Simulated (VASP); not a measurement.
# TiAlPt (P6_3/mmc) in VASP: single point with r2SCAN

Aim: the single point of TiAlPt with r2SCAN.

Program: VASP 6.6.1. These are calculated values, not measurements. Logs are shortened: lines on timing, memory, paths and dates and some standing lists are left out, and cuts for length are marked.

### 1 The cell of the first run

Symmetry: P6_3/mmc, No. 194, hexagonal system. The conventional cell has a = 4.407 Å, b = 4.407 Å, c = 5.443 Å, α = 90.00°, β = 90.00°, γ = 120.00°. Within 3.6 Å of Ti (site symmetry -3m) lie 2 Ti at 2.72 Å and 6 Al at 2.89 Å and 6 Pt at 2.89 Å. Al (site symmetry -6m2) has 5 Pt at 2.54 to 2.72 Å and 6 Ti at 2.89 Å within 3.4 Å. Pt (site symmetry -6m2) has 5 Al at 2.54 to 2.72 Å and 6 Ti at 2.89 Å within 3.4 Å.

### 2 Single point, r2SCAN

Contents of POSCAR:

```
TiAlPt
1.0
    4.4065710125      0.0000000000      0.0000000000
   -2.2032855062      3.8162024404      0.0000000000
    0.0000000000      0.0000000000      5.4427548999
Ti Al Pt
2 2 2
Direct
    0.0000000000      0.0000000000      0.0000000000
    0.0000000000      0.0000000000      0.5000000000
    0.3333333333      0.6666666667      0.2500000000
    0.6666666667      0.3333333333      0.7500000000
    0.6666666667      0.3333333333      0.2500000000
    0.3333333333      0.6666666667      0.7500000000
```

Contents of INCAR.step1:

```
SYSTEM = TiAlPt
PREC = Accurate ; ENCUT = 520
ISMEAR = 0 ; SIGMA = 0.1
LREAL = .False. ; LASPH = .True.
NELM = 60 ; NBANDS = 34
GGA = PE ; ALGO = Normal
EDIFF = 1E-4 ; LWAVE = .True.
LCHARG = .False.
```

Contents of INCAR.step2:

```
SYSTEM = TiAlPt
PREC = Accurate ; ENCUT = 520
EDIFF = 1E-7 ; ISMEAR = 0
SIGMA = 0.1 ; LREAL = .False.
LASPH = .True. ; NELM = 60
ALGO = Normal ; ISIF = 2
LWAVE = .False. ; LCHARG = .False.
METAGGA = R2SCAN ; LMIXTAU = .True.
NBANDS = 34 ; ISTART = 1
```

Contents of KPOINTS:

```
regular mesh
0
Gamma
  9 9 8
  0 0 0
```

Potentials or basis: VASP PAW PBE potentials, release 64 (Ti_sv, Al, Pt).

Run with:

```sh
> cat potpaw_PBE.64/Ti_sv/POTCAR potpaw_PBE.64/Al/POTCAR potpaw_PBE.64/Pt/POTCAR > POTCAR
> cp INCAR.step1 INCAR
> mpirun -np 1 vasp_std > vasp.out
> cp INCAR.step2 INCAR
> mpirun -np 1 vasp_std > vasp.out
```

OUTCAR:

```text
SYSTEM = TiAlPt
   PREC = Accurate
   ENCUT = 520
   EDIFF = 1E-7
   ISMEAR = 0
   LREAL = .False.
   LASPH = .True.
   NELM = 60
   ISIF = 2
   METAGGA = R2SCAN
   ISTART = 1

 ion  position               nearest neighbor table
   1  0.000  0.000  0.000-   2 2.72   2 2.72   4 2.89   5 2.89   6 2.89   3 2.89   3 2.89   6 2.89
                             4 2.89   5 2.89   4 2.89   5 2.89   3 2.89   6 2.89
   2  0.000  0.000  0.500-   1 2.72   1 2.72   4 2.89   5 2.89   6 2.89   3 2.89   3 2.89   6 2.89
                             4 2.89   5 2.89   4 2.89   5 2.89   3 2.89   6 2.89
   3  0.333  0.667  0.250-   5 2.54   5 2.54   5 2.54   6 2.72   6 2.72   1 2.89   2 2.89   2 2.89
                             1 2.89   2 2.89   1 2.89
   4  0.667  0.333  0.750-   6 2.54   6 2.54   6 2.54   5 2.72   5 2.72   1 2.89   2 2.89   1 2.89
                             2 2.89   1 2.89   2 2.89
   5  0.667  0.333  0.250-   3 2.54   3 2.54   3 2.54   4 2.72   4 2.72   1 2.89   2 2.89   1 2.89
                             2 2.89   1 2.89   2 2.89
   6  0.333  0.667  0.750-   4 2.54   4 2.54   4 2.54   3 2.72   3 2.72   1 2.89   2 2.89   2 2.89
                             1 2.89   2 2.89   1 2.89

  LATTYP: Found a hexagonal cell.
 ALAT       =     4.4065710125
 C/A-ratio  =     1.2351451694

  Lattice vectors:

 A1 = (   4.4065710125,   0.0000000000,   0.0000000000)
 A2 = (  -2.2032855062,   3.8162024404,   0.0000000000)
 A3 = (   0.0000000000,   0.0000000000,   5.4427548999)

Analysis of symmetry for initial positions (statically):
=====================================================================
 Subroutine PRICEL returns:
 Original cell was already a primitive cell.

 Routine SETGRP: Setting up the symmetry group for a
 hexagonal supercell.

 Subroutine GETGRP returns: Found 24 space group operations
 (whereof 12 operations were pure point group operations)
 out of a pool of 24 trial point group operations.

The static configuration has the point symmetry D_3d.
 The point group associated with its full space group is D_6h.

Analysis of symmetry for dynamics (positions and initial velocities):
=====================================================================
 Subroutine PRICEL returns:
 Original cell was already a primitive cell.

 Routine SETGRP: Setting up the symmetry group for a
 hexagonal supercell.

 Subroutine GETGRP returns: Found 24 space group operations
 (whereof 12 operations were pure point group operations)
 out of a pool of 24 trial point group operations.

The dynamic configuration has the point symmetry D_3d.
 The point group associated with its full space group is D_6h.

 Subroutine INISYM returns: Found 24 space group operations
 (whereof 12 operations are pure point group operations),
[... 112 lines left out ...]
   POTIM  = 0.5000    time-step for ionic-motion
   TEBEG  =    0.0;   TEEND  =   0.0 temperature during run
   PSTRESS=    0.0 pullay stress
   NELECT =      50.0000    total number of electrons
   NUPDOWN=      -1.0000    fix difference up-down
   EMIN   =  10.00;   EMAX   =-10.00  energy-range for DOS
   EFERMI =   0.00;   METHOD = LEGACY
   ISMEAR =     0;   SIGMA  =   0.10  broadening in eV -4-tet -1-fermi 0-gaus
   EFERMI_NEDOS =   21; number of points for ismear=-14 and -15
   IALGO  =     38    algorithm
   IMIX   =      4    mixing-type and parameters
     AMIX     =   0.40;   BMIX     =  1.00
     AMIX_MAG =   1.60;   BMIX_MAG =  1.00
  volume/ion in A,a.u.               =      15.25       102.94
  Fermi-wavevector in a.u.,A,eV,Ry     =   1.338283  2.528988 24.368040  1.791000
  Thomas-Fermi vector in A             =   2.466765
   LORBIT       =      0    0 simple, 1 ext, 2 COOP (PROOUT), +10 PAW based schemes
   METAGGA = R2SCAN    functional components
   LHFCALC =     F    Hartree Fock is set to
   AEXX    =    0.0000 exact exchange contribution
   IVDW    =     0    specifies the selected vdW correction
   LEPSILON=     F    determine dielectric tensor
   LRPA    =     F    only Hartree local field effects (RPA)
 non-spin polarized calculation
 Gauss-broadening in eV      SIGMA  =   0.10
  energy-cutoff  :      520.00
  volume of cell :       91.53
 maximum number of plane-waves:      2498
 NGX is ok and might be reduce to    36
   NGX = 17   NGY = 17   NGZ = 21

 number of electron      49.9999998 magnetization

 Free energy of the ion-electron system (eV)
  ---------------------------------------------------
  ext. energy  EPLUGINS =         0.00000000
  ---------------------------------------------------
  free energy    TOTEN  =      -148.34115043 eV

  energy without entropy =     -148.31812105  energy(sigma->0) =     -148.32963574

 E-fermi :   9.9289     XC(G=0): -12.9825

 val. band max:        9.9252604259   @ k =   0.3333   0.1111   0.3750
 cond. band min:       9.9334697744   @ k =   0.2222   0.2222   0.3750
 fundamental gap:      0.0082093486
 Fermi energy:         9.9288664487

 k-point     1 :       0.0000    0.0000    0.0000
  band No.  band energies     occupation
      1     -49.6102      2.00000
      2     -49.5212      2.00000
      3     -24.9301      2.00000
      4     -24.9199      2.00000
      5     -24.9198      2.00000
      6     -24.8403      2.00000
[... 877 lines left out ...]
     33      12.8856      0.00000
     34      12.8856      0.00000

 [... further k-points ...]

------------------------ aborting loop because EDIFF is reached ----------------------------------------

  FORCE on cell =-STRESS in cart. coord.  units (eV):
  Direction    XX          YY          ZZ          XY          YZ          ZX
  --------------------------------------------------------------------------------------
  -------------------------------------------------------------------------------------
  Total        0.0122107      0.0122107      0.0915620      0.0000000     -0.0000000     -0.0000000
  in kB        0.2137478      0.2137478      1.6027828      0.0000000     -0.0000000     -0.0000000
  external PRESSURE =       0.6767595 kB  Pullay stress =       0.0000000 kB

 VOLUME and BASIS-vectors are now :
 -----------------------------------------------------------------------------
  energy-cutoff  :      520.00
  volume of cell :       91.53
      direct lattice vectors                 reciprocal lattice vectors
     4.406571012  0.000000000  0.000000000     0.226933822  0.131020303  0.000000000
    -2.203285506  3.816202440  0.000000000     0.000000000  0.262040606  0.000000000
     0.000000000  0.000000000  5.442754900     0.000000000  0.000000000  0.183730485

 POSITION                                       TOTAL-FORCE (eV/Angst)
 -----------------------------------------------------------------------------------
      0.00000      0.00000      0.00000         0.000000      0.000000      0.000000
      0.00000      0.00000      2.72138         0.000000      0.000000      0.000000
     -0.00000      2.54413      1.36069        -0.000000      0.000000      0.000000
      2.20329      1.27207      4.08207        -0.000000     -0.000000     -0.000000
      2.20329      1.27207      1.36069         0.000000      0.000000      0.000000
     -0.00000      2.54413      4.08207         0.000000     -0.000000      0.000000
 -----------------------------------------------------------------------------------
    total drift:                               -0.000000      0.000000     -0.000000

  FREE ENERGIE OF THE ION-ELECTRON SYSTEM (eV)
  ---------------------------------------------------
  free  energy   TOTEN  =      -148.3411504269 eV

  energy  without entropy=     -148.3181210523  energy(sigma->0) =     -148.32963574
```

OSZICAR.step1:

```text
N       E                     dE             d eps       ncg     rms          rms(c)
DAV:   1     0.504982374929E+03    0.50498E+03   -0.23520E+04  4080   0.157E+03
DAV:   2     0.944463132818E+01   -0.49554E+03   -0.47517E+03  4138   0.441E+02
DAV:   3    -0.419456384686E+02   -0.51390E+02   -0.49087E+02  6522   0.124E+02
DAV:   4    -0.454151894912E+02   -0.34696E+01   -0.34412E+01  5578   0.285E+01
DAV:   5    -0.455789386943E+02   -0.16375E+00   -0.16366E+00  5936   0.549E+00    0.187E+01
DAV:   6    -0.416712647821E+02    0.39077E+01   -0.27563E+01  5402   0.350E+01    0.735E+00
DAV:   7    -0.413692364111E+02    0.30203E+00   -0.78833E+00  5478   0.220E+01    0.508E+00
DAV:   8    -0.408875668697E+02    0.48167E+00   -0.12449E+00  5456   0.864E+00    0.181E+00
DAV:   9    -0.408739994797E+02    0.13567E-01   -0.26573E-01  5654   0.270E+00    0.105E+00
DAV:  10    -0.408609606122E+02    0.13039E-01   -0.40257E-02  5378   0.149E+00    0.475E-01
DAV:  11    -0.408612236902E+02   -0.26308E-03   -0.61229E-03  5582   0.589E-01    0.122E-01
DAV:  12    -0.408609866294E+02    0.23706E-03   -0.74167E-04  4832   0.164E-01    0.383E-02
DAV:  13    -0.408609850553E+02    0.15742E-05   -0.76981E-05  2488   0.907E-02
   1 F= -.40860985E+02 E0= -.40847011E+02  d E =-.279483E-01
```

Run time: 9.8 min. Hardware: 1 thread of Intel Xeon Platinum 8488C (Sapphire Rapids), shared host; peak memory 0.35 GiB.

What came out:

```
Free energy            : -148.3412 eV
Pressure               : 0.1 GPa
Band gap on the k mesh : zero (bands 25 and 26 overlap by 1.34 eV)
```

Levels at points of the mesh, in eV from the Fermi level:
| k point | band 23 | band 24 | band 25 | band 26 | band 27 | band 28 |
| --- | --- | --- | --- | --- | --- | --- |
| (0.00, 0.00, 0.00) | -1.74 | -0.57 | 0.57 | 0.57 | 1.77 | 1.77 |
| (0.00, 0.00, 0.50) | 0.14 | 0.14 | 0.41 | 0.41 | 1.18 | 1.18 |

Caveat: the PAW data sets were made with another functional, which shifts forces and pressure a little; spin-orbit coupling is left out, which moves the levels of the heavy elements.
